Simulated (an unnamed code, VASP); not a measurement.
## Cross-check of PH4Cl between VASP and the unnamed code

Wanted: the spread between two codes on one cell, functional and k mesh. The cell is taken from a series of runs on this material, whose earlier steps may have relaxed, scaled, displaced or heated it; both programs get it as it stands.

Calculated with the unnamed code; plane waves, with VASP 6.6.1 beside it; PBE and LDA.

The structure was built from a prototype and need not be the compound's stable phase.

## Step 1: Set-up

Symmetry: P-43m, No. 215, cubic system. Conventional cell: a = 4.301 Å, b = 4.301 Å, c = 4.301 Å, α = 90.00°, β = 90.00°, γ = 90.00°. Nearest to Cl lie 4 H at 2.30 Å. P has 4 H at 1.43 Å nearest. Nearest to H lie 1 P at 1.43 Å. As first built, before any earlier steps moved the atoms or strained the cell (in the runner's words): all Br replaced by Cl and N replaced by P in the P-43m structure of H4BrN. Farther neighbours and most contacts between anions are not listed.

## Step 2: unnamed code: single point, PBE

The unnamed code runs on its default PAW (the set named soft_2) files.

A single point takes one fixed geometry, so differences don't come from the geometry; what else differs is listed under the comparison.

input.yaml reads:

```yaml
crystal:
  lattice:
    - [4.3009083819, 0.0, 0.0]
    - [0.0, 4.3009083819, 0.0]
    - [0.0, 0.0, 4.3009083819]
  atoms:
    - { symbol: Cl, position: [0.5, 0.5, 0.5] }
    - { symbol: P, position: [0.0, 0.0, 0.0] }
    - { symbol: H, position: [0.8080874739, 0.1919125261, 0.8080874739] }
    - { symbol: H, position: [0.8080874739, 0.8080874739, 0.1919125261] }
    - { symbol: H, position: [0.1919125261, 0.8080874739, 0.8080874739] }
    - { symbol: H, position: [0.1919125261, 0.1919125261, 0.1919125261] }
kpoints:
  mp_grid: { grid: [5, 5, 5] }
scf:
  occupations: { method: fixed }
hamiltonian:
  xc: pbe
  pseudopotentials: { kind: paw }
output:
  optics:
    e_range: [0, 20]
    de: 0.05
    sigma: 0.1
    nscf_kmesh: { grid: [6, 6, 6] }
    bands: auto
```

Run with:

```
dft run input.yaml --threads 2 --pin off --max-ram 5120MiB --backend cpu --events-out ev --progress --plain --runs-dir out
```

Numbers of over 12 decimals in the logs are rounded to 6 here.

The log of the run:

```text
Engine: dft, x86_64-unknown-linux-gnu
Pseudopotentials: kind: paw
Pseudopotential: Cl, paw, valence charge 7, recommended cutoff 420 eV (normal), Cl.paw
Pseudopotential: P, paw, valence charge 5, recommended cutoff 420 eV (normal), P.paw
Pseudopotential: H, paw, valence charge 1, recommended cutoff 420 eV (normal), H.paw
Functional definition: PBE
  parameter kappa = 0.804
  parameter beta = 0.066725
  exchange = pbe_x(kappa = kappa, mu = beta*pi^2/3)
  correlation = pbe_c(beta = beta)
Crystal: 6 atoms, lattice volume = 79.557 Å³
Basis set: ecut = 420 eV, 1551 PW (Γ)
Bands: 14, of which v1, the nominal top of the filled ones, is band 8 counted from 1 (7 counted from 0)
Symmetry: 24 space group operations
Space group: P-43m (ITA 215), of the structure as read, at distance tolerance 4.3e-5 Å
k-points: 10 of 125 (time reversal used)
Non-local potential: Cl, projectors of the file, l = 0: 2, l = 1: 2, l = 2: 2
Non-local potential: P, projectors of the file, l = 0: 2, l = 1: 2, l = 2: 2
Non-local potential: H, projectors of the file, l = 0: 2, l = 1: 1
PAW form: soft (Blöchl's): semilocal exchange-correlation on the pseudo side does not see the compensation charge
PAW one-centre angular grid: Cl, 110 points (default); XC on 64 Gauss nodes
PAW one-centre angular grid: P, 110 points (default); XC on 64 Gauss nodes
PAW one-centre angular grid: H, 110 points (default); XC on 64 Gauss nodes
Initial density: superposition of atomic densities (neutral atoms: chi_scale 0, normalization atom), corrected by the library's trained network
Initial wavefunctions: pseudopotential atomic-orbital guess
Functional: x = pbe(κ = 0.804, μ = 0.219515), c = pbe(β = 0.066725)
SCF iter   1: F=—  HF=-1900.012989 eV  |F-HF|=—  |Δ(HF+E_count)|=         —  Δρ=5.91e-3  dr2=8.56e-2  ethr=1.77e-3  ⟨swp⟩=5.0  Hψ=793  notcnv=0  defer=30
preconditioner: auto → Resta (q_TF=auto, 2.088 Å⁻¹)  ε∞=2.9  [insulator: Δε(μ)=5.130 eV  Ē_g=11.951 eV  n_scr=18 (ndim 8)  ℏωp=16.7 eV  f_vac=0.000  ε∞_Penn≈2.9]
SCF iter   2: F=—  HF=-1899.986244 eV  |F-HF|=—  |Δ(HF+E_count)|=   2.67e-2  Δρ=2.47e-3  dr2=1.10e-2  ethr=5.35e-4  ⟨swp⟩=2.2  Hψ=249  notcnv=0  defer=34
SCF iter   3: F=—  HF=-1899.983154 eV  |F-HF|=—  |Δ(HF+E_count)|=   3.09e-3  Δρ=9.64e-4  dr2=1.30e-3  ethr=6.90e-5  ⟨swp⟩=3.3  Hψ=227  notcnv=0  defer=37
SCF iter   4: F=—  HF=-1899.983245 eV  |F-HF|=—  |Δ(HF+E_count)|=   9.13e-5  Δρ=2.71e-4  dr2=6.48e-5  ethr=8.09e-6  ⟨swp⟩=2.9  Hψ=222  notcnv=0  defer=36
SCF iter   5: F=—  HF=-1899.983306 eV  |F-HF|=—  |Δ(HF+E_count)|=   6.11e-5  Δρ=4.78e-5  dr2=1.86e-6  ethr=4.05e-7  ⟨swp⟩=2.3  Hψ=206  notcnv=0  defer=35
SCF iter   6: F=—  HF=-1899.983306 eV  |F-HF|=—  |Δ(HF+E_count)|=   2.92e-7  Δρ=7.61e-6  dr2=3.62e-8  ethr=1.16e-8  ⟨swp⟩=2.1  Hψ=207  notcnv=0  defer=32
SCF iter   7: F=—  HF=-1899.983306 eV  |F-HF|=—  |Δ(HF+E_count)|=   9.71e-8  Δρ=1.06e-6  dr2=6.60e-10  ethr=2.26e-10  ⟨swp⟩=2.0  Hψ=200  notcnv=0  defer=32
SCF iter   8: F=-1899.983306 eV  HF=-1899.983306 eV  |F-HF|=7.73e-12  |Δ(HF+E_count)|=  6.03e-10  Δρ=1.19e-7  dr2=6.61e-12  ethr=1.00e-12  ⟨swp⟩=9.3  Hψ=899  notcnv=0
SCF 1 converged in 8 iterations: F = -1899.983306 eV  dr2 = 6.61e-12
  greatest PAW one-centre occupation: 0.907 electrons in one spin orbital (limit 2), on the Cl atom at site 0 (counted from 0), in its partial waves of l = 0
NSCF: frozen V_eff on 20 k-points
output.optics: what the bands over the 49 summed would add to eps1, eps2 and the energy-loss function is held between a lower and an upper bound (5 Lanczos steps). eps1, eps2 and their loss function (loss_summed_bands) are given on every row as the summed bands alone make them. Along an axis, on a row where the two bounds hold the loss function to about 1 % of the greater of itself and 0.5 % of |1/eps|, its cell (loss_completed) is given, with the completed eps1 and eps2 that it is formed of (a cell that is left empty reads nan in the table and null in the record). The two bounds hold it so along every axis on all 401 rows up to 20.000 eV. [rest of the remark cut]
SCF converged after 8 iterations
Free energy (F): -1899.983306 eV
Harris-Foulkes:  -1899.983306 eV  (|F-HF|=7.73e-12)
Internal energy: -1899.983306 eV  (E = F + TS)
E sigma→0 (E₀):  -1899.983306 eV
Fermi energy:    0.181391 eV
--- Per-component energies (eV) ---
  E_band       = -75.569461
  E_kinetic    = 283.116182
  E_local      = -450.670642  (includes V_loc(G=0)·N_el)
  E_nonlocal   = 68.739035
  E_hartree    = 128.806154
  E_xc         = -203.389385
  E_vxc        = -227.440241  (∫ρ·V_xc dr)
  E_paw        = -1230.731046  (= ΣΔE_a)
  E_vpaw       = -6.921670  (= ΣTr[D̂ρ^β])
  E_aug_tail   = -0.004432  (compensation charges beyond the density's cutoff)
  E_ewald      = -495.849171
  E_smearing   = -0.000000  (= −TS)
  E_closure    = 0.000000  (closes the sum)
  Σ components = -1899.983306   (vs F -1899.983306, Δ=0.00e0)
--- Band table (eV; the first three rows and the last of 10) ---
  k-point 0: bands = [... 4 lower, -4.4036, 0.1814, 0.1814, 0.1814, 5.2118, 6.1862, 6.1862, 6.7753, ... 2 higher]
  k-point 1: bands = [... 4 lower, -4.3438, -0.2303, 0.0552, 0.0552, 5.8817, 6.4183, 6.4533, 6.7532, ... 2 higher]
  k-point 2: bands = [... 4 lower, -4.2402, -0.7879, -0.1556, -0.1556, 6.6763, 6.7564, 6.7564, 7.1192, ... 2 higher]
  k-point 9: bands = [... 4 lower, -4.7708, -0.7181, -0.7181, -0.5561, 5.5445, 6.1260, 6.1260, 8.2877, ... 2 higher]
```

It took 6 s on 2 threads of AMD EPYC 9R45 (Zen 5), shared host; peak memory 0.57 GiB.

In the SCF lines HF is the Harris–Foulkes energy and dr2 the Hartree energy of the density residual, in eV; the loop may stop once dr2 is under the threshold and the program's other checks hold. Hψ counts applications of the Hamiltonian.

## Step 3: VASP: single point, PBE

The same cell, functional and mesh now go to VASP, with its own data sets.

Lines of VASP's logs that name or quote its potential files are left out.

INCAR reads:

```
SYSTEM = PH4Cl
PREC = Accurate
ENCUT = 400
EDIFF = 1E-06
NELM = 120
ISMEAR = 0
SIGMA = 0.01
LREAL = .FALSE.
ALGO = Normal
GGA = PE
NBANDS = 14
LORBIT = 11
LWAVE = .FALSE.
LCHARG = .FALSE.
ISIF = 2
LASPH = .TRUE.
GGA_COMPAT = .FALSE.
EFERMI = MIDGAP
KPAR = 2
```

POSCAR reads:

```
PH4Cl
1.0
    4.3009083819      0.0000000000      0.0000000000
    0.0000000000      4.3009083819      0.0000000000
    0.0000000000      0.0000000000      4.3009083819
Cl P H
1 1 4
Direct
    0.5000000000      0.5000000000      0.5000000000
    0.0000000000      0.0000000000      0.0000000000
    0.8080874739      0.1919125261      0.8080874739
    0.8080874739      0.8080874739      0.1919125261
    0.1919125261      0.8080874739      0.8080874739
    0.1919125261      0.1919125261      0.1919125261
```

KPOINTS reads:

```
Automatic mesh
0
Gamma
5 5 5
0 0 0
```

Potentials, in the order of the species: Cl, P and H (PBE family, release 64).

Run with:

```
mpirun -np 2 vasp_std
```

The log of the run:

```text
[banner, memory and clock lines left out]
running    2 mpi-ranks, on    1 nodes
 distrk:  each k-point on    1 cores,    2 groups
 distr:  one band on    1 cores,    1 groups

 POSCAR found type information on POSCAR ClP H
 POSCAR found :  3 types and       6 ions
 LDA part: xc-table for (Slater+PW92), standard interpolation
 POSCAR, INCAR and KPOINTS ok, starting setup
 FFT: planning ... GRIDC
 FFT: planning ... GRID_SOFT
 FFT: planning ... GRID
 WAVECAR not read
 entering main loop
       N       E                     dE             d eps       ncg     rms          rms(c)
DAV:   1     0.496670057386E+02    0.49667E+02   -0.54050E+03   280   0.747E+02
DAV:   2    -0.183652710831E+02   -0.68032E+02   -0.62910E+02   442   0.147E+02
DAV:   3    -0.227430298106E+02   -0.43778E+01   -0.43556E+01   334   0.390E+01
DAV:   4    -0.227890947887E+02   -0.46065E-01   -0.46055E-01   346   0.492E+00
DAV:   5    -0.227899806480E+02   -0.88586E-03   -0.88584E-03   358   0.673E-01    0.829E+00
DAV:   6    -0.221899187032E+02    0.60006E+00   -0.63023E-01   352   0.448E+00    0.492E+00
DAV:   7    -0.220556725198E+02    0.13425E+00   -0.27660E-01   334   0.313E+00    0.149E+00
DAV:   8    -0.220543779147E+02    0.12946E-02   -0.24413E-02   334   0.128E+00    0.152E-01
DAV:   9    -0.220555291618E+02   -0.11512E-02   -0.43873E-03   310   0.483E-01    0.950E-02
DAV:  10    -0.220558790264E+02   -0.34986E-03   -0.43293E-04   340   0.151E-01    0.355E-02
DAV:  11    -0.220559589360E+02   -0.79910E-04   -0.66419E-05   316   0.679E-02    0.190E-02
DAV:  12    -0.220559601390E+02   -0.12030E-05   -0.83140E-06   352   0.187E-02    0.601E-03
DAV:  13    -0.220559613000E+02   -0.11610E-05   -0.12933E-06   226   0.817E-03    0.370E-03
DAV:  14    -0.220559612808E+02    0.19175E-07   -0.16141E-07   140   0.300E-03
   1 F= -.22055961E+02 E0= -.22055961E+02  d E =0.000000E+00
```

OUTCAR, selected parts (step 3):

```text
ion  position               nearest neighbor table
   1  0.500  0.500  0.500-
   2  0.000  0.000  0.000-   3 1.43   4 1.43   5 1.43   6 1.43
   3  0.808  0.192  0.808-   2 1.43
   4  0.808  0.808  0.192-   2 1.43
   5  0.192  0.808  0.808-   2 1.43
   6  0.192  0.192  0.192-   2 1.43

  LATTYP: Found a simple cubic cell.
 ALAT       =     4.3009083819

 Subroutine GETGRP returns: Found 24 space group operations
 (whereof 24 operations were pure point group operations)

The static configuration has the point symmetry T_d .

 Found     10 irreducible k-points:

   k-points           NKPTS =     10   k-points in BZ     NKDIM =     10   number of bands    NBANDS=     14

   dimension x,y,z NGX =    28 NGY =   28 NGZ =   28
   dimension x,y,z NGXF=    56 NGYF=   56 NGZF=   56

   ENCUT  =  400.0 eV  29.40 Ry    5.42 a.u.   7.01  7.01  7.01*2*pi/ulx,y,z

   NELECT =      16.0000    total number of electrons

 k-points in reciprocal lattice and weights: Automatic mesh
   0.00000000  0.00000000  0.00000000       0.008
   0.20000000  0.00000000  0.00000000       0.048
   0.40000000  0.00000000  0.00000000       0.048
   0.20000000  0.20000000  0.00000000       0.096
   0.40000000  0.20000000  0.00000000       0.192
   0.40000000  0.40000000  0.00000000       0.096
   0.20000000  0.20000000  0.20000000       0.064
   0.40000000  0.20000000  0.20000000       0.192
   0.40000000  0.40000000  0.20000000       0.192
   0.40000000  0.40000000  0.40000000       0.064

 average (electrostatic) potential at core
       1 -93.4321       2 -88.7069       3 -37.2668       4 -37.2668       5 -37.2668
       6 -37.2668

 E-fermi :   1.8605

 k-point     1 :       0.0000    0.0000    0.0000
  band No.  band energies     occupation
    ...
      4      -5.1458      2.00000
      5      -5.1458      2.00000
      6      -0.5671      2.00000
      7      -0.5671      2.00000
      8      -0.5671      2.00000
      9       4.4638      0.00000
     10       5.4475      0.00000
     11       5.4475      0.00000
     12       6.0427      0.00000
     13       6.0427      0.00000
    ...

 k-point     2 :       0.2000    0.0000    0.0000
  band No.  band energies     occupation
    ...
      4      -5.0865      2.00000
      5      -5.0865      2.00000
      6      -0.9789      2.00000
      7      -0.6935      2.00000
      8      -0.6935      2.00000
      9       5.1358      0.00000
     10       5.6821      0.00000
     11       5.7156      0.00000
     12       6.0183      0.00000
     13       6.0183      0.00000
    ...

 k-point     3 :       0.4000    0.0000    0.0000
  band No.  band energies     occupation
    ...
      4      -4.9831      2.00000
      5      -4.9831      2.00000
      6      -1.5368      2.00000
      7      -0.9047      2.00000
      8      -0.9047      2.00000
      9       5.9428      0.00000
     10       6.0191      0.00000
     11       6.0191      0.00000
     12       6.3829      0.00000
     13       6.3922      0.00000
    ...

  Total       -0.2621438     -0.2621438     -0.2621438     -0.0000000     -0.0000000      0.0000000
  in kB       -5.2792187     -5.2792187     -5.2792187     -0.0000000     -0.0000000      0.0000000
  external PRESSURE =      -5.2792187 kB  Pullay stress =       0.0000000 kB

  energy-cutoff  :      400.00
  volume of cell :       79.56
      direct lattice vectors                 reciprocal lattice vectors
     4.300908382  0.000000000  0.000000000     0.232509022  0.000000000  0.000000000
     0.000000000  4.300908382  0.000000000     0.000000000  0.232509022  0.000000000
     0.000000000  0.000000000  4.300908382     0.000000000  0.000000000  0.232509022

 POSITION                                       TOTAL-FORCE (eV/Angst)
 -----------------------------------------------------------------------------------
      2.15045      2.15045      2.15045         0.000000     -0.000000     -0.000000
      0.00000      0.00000      0.00000         0.000000      0.000000     -0.000000
      3.47551      0.82540      3.47551         0.005135     -0.005135      0.005135
      3.47551      3.47551      0.82540         0.005135      0.005135     -0.005135
      0.82540      3.47551      3.47551        -0.005135      0.005135      0.005135
      0.82540      0.82540      0.82540        -0.005135     -0.005135     -0.005135
 -----------------------------------------------------------------------------------
    total drift:                                0.000000      0.000000      0.000000

  FREE ENERGIE OF THE ION-ELECTRON SYSTEM (eV)
  ---------------------------------------------------
  free  energy   TOTEN  =       -22.0559612808 eV

  energy  without entropy=      -22.0559612808  energy(sigma->0) =      -22.05596128

 total charge
# of ion       s       p       d       tot
------------------------------------------
    1        1.597   3.517   0.000   5.114
    2        0.992   1.637   0.000   2.629
    3        0.537   0.028   0.000   0.565
    4        0.537   0.028   0.000   0.565
    5        0.537   0.028   0.000   0.565
    6        0.537   0.028   0.000   0.565
--------------------------------------------------
tot          4.737   5.265   0.000  10.002

[... 3 further parts left out ...]
```

The run ends at a pressure of -0.53 GPa, with forces up to 0.0089 eV/Å.

## Step 4: Comparison

Known differences besides the potentials themselves: fixed occupations in the unnamed code, narrow Gaussian smearing in VASP; the cutoff is 420 eV in the unnamed code and 400 eV in VASP. Total energies have different zeros and are not compared.

Compared:

| quantity | unnamed code | VASP | difference |
| --- | --- | --- | --- |
| gap on the k mesh (eV) | 4.852 | 4.855 | -0.003 |

A gap on the mesh is an upper bound, since the band edges may lie between its points.

(Continued in part 2 of 2.)

[Lines on the potential files, build, host, timing and source positions are cut from VASP's logs without a mark.]

[Logs are printed without paths, hosts, clocks, repeated set-up lines and the standing remarks that a program may print on its own settings, such as how far it seeks lower states.]

[Hosts, paths, dates, database ids (printed as entryN), source tags and the programs' standing remarks are cut or masked in the printed files.]

[VASP runs that did not converge can be left out without a line of their own.]
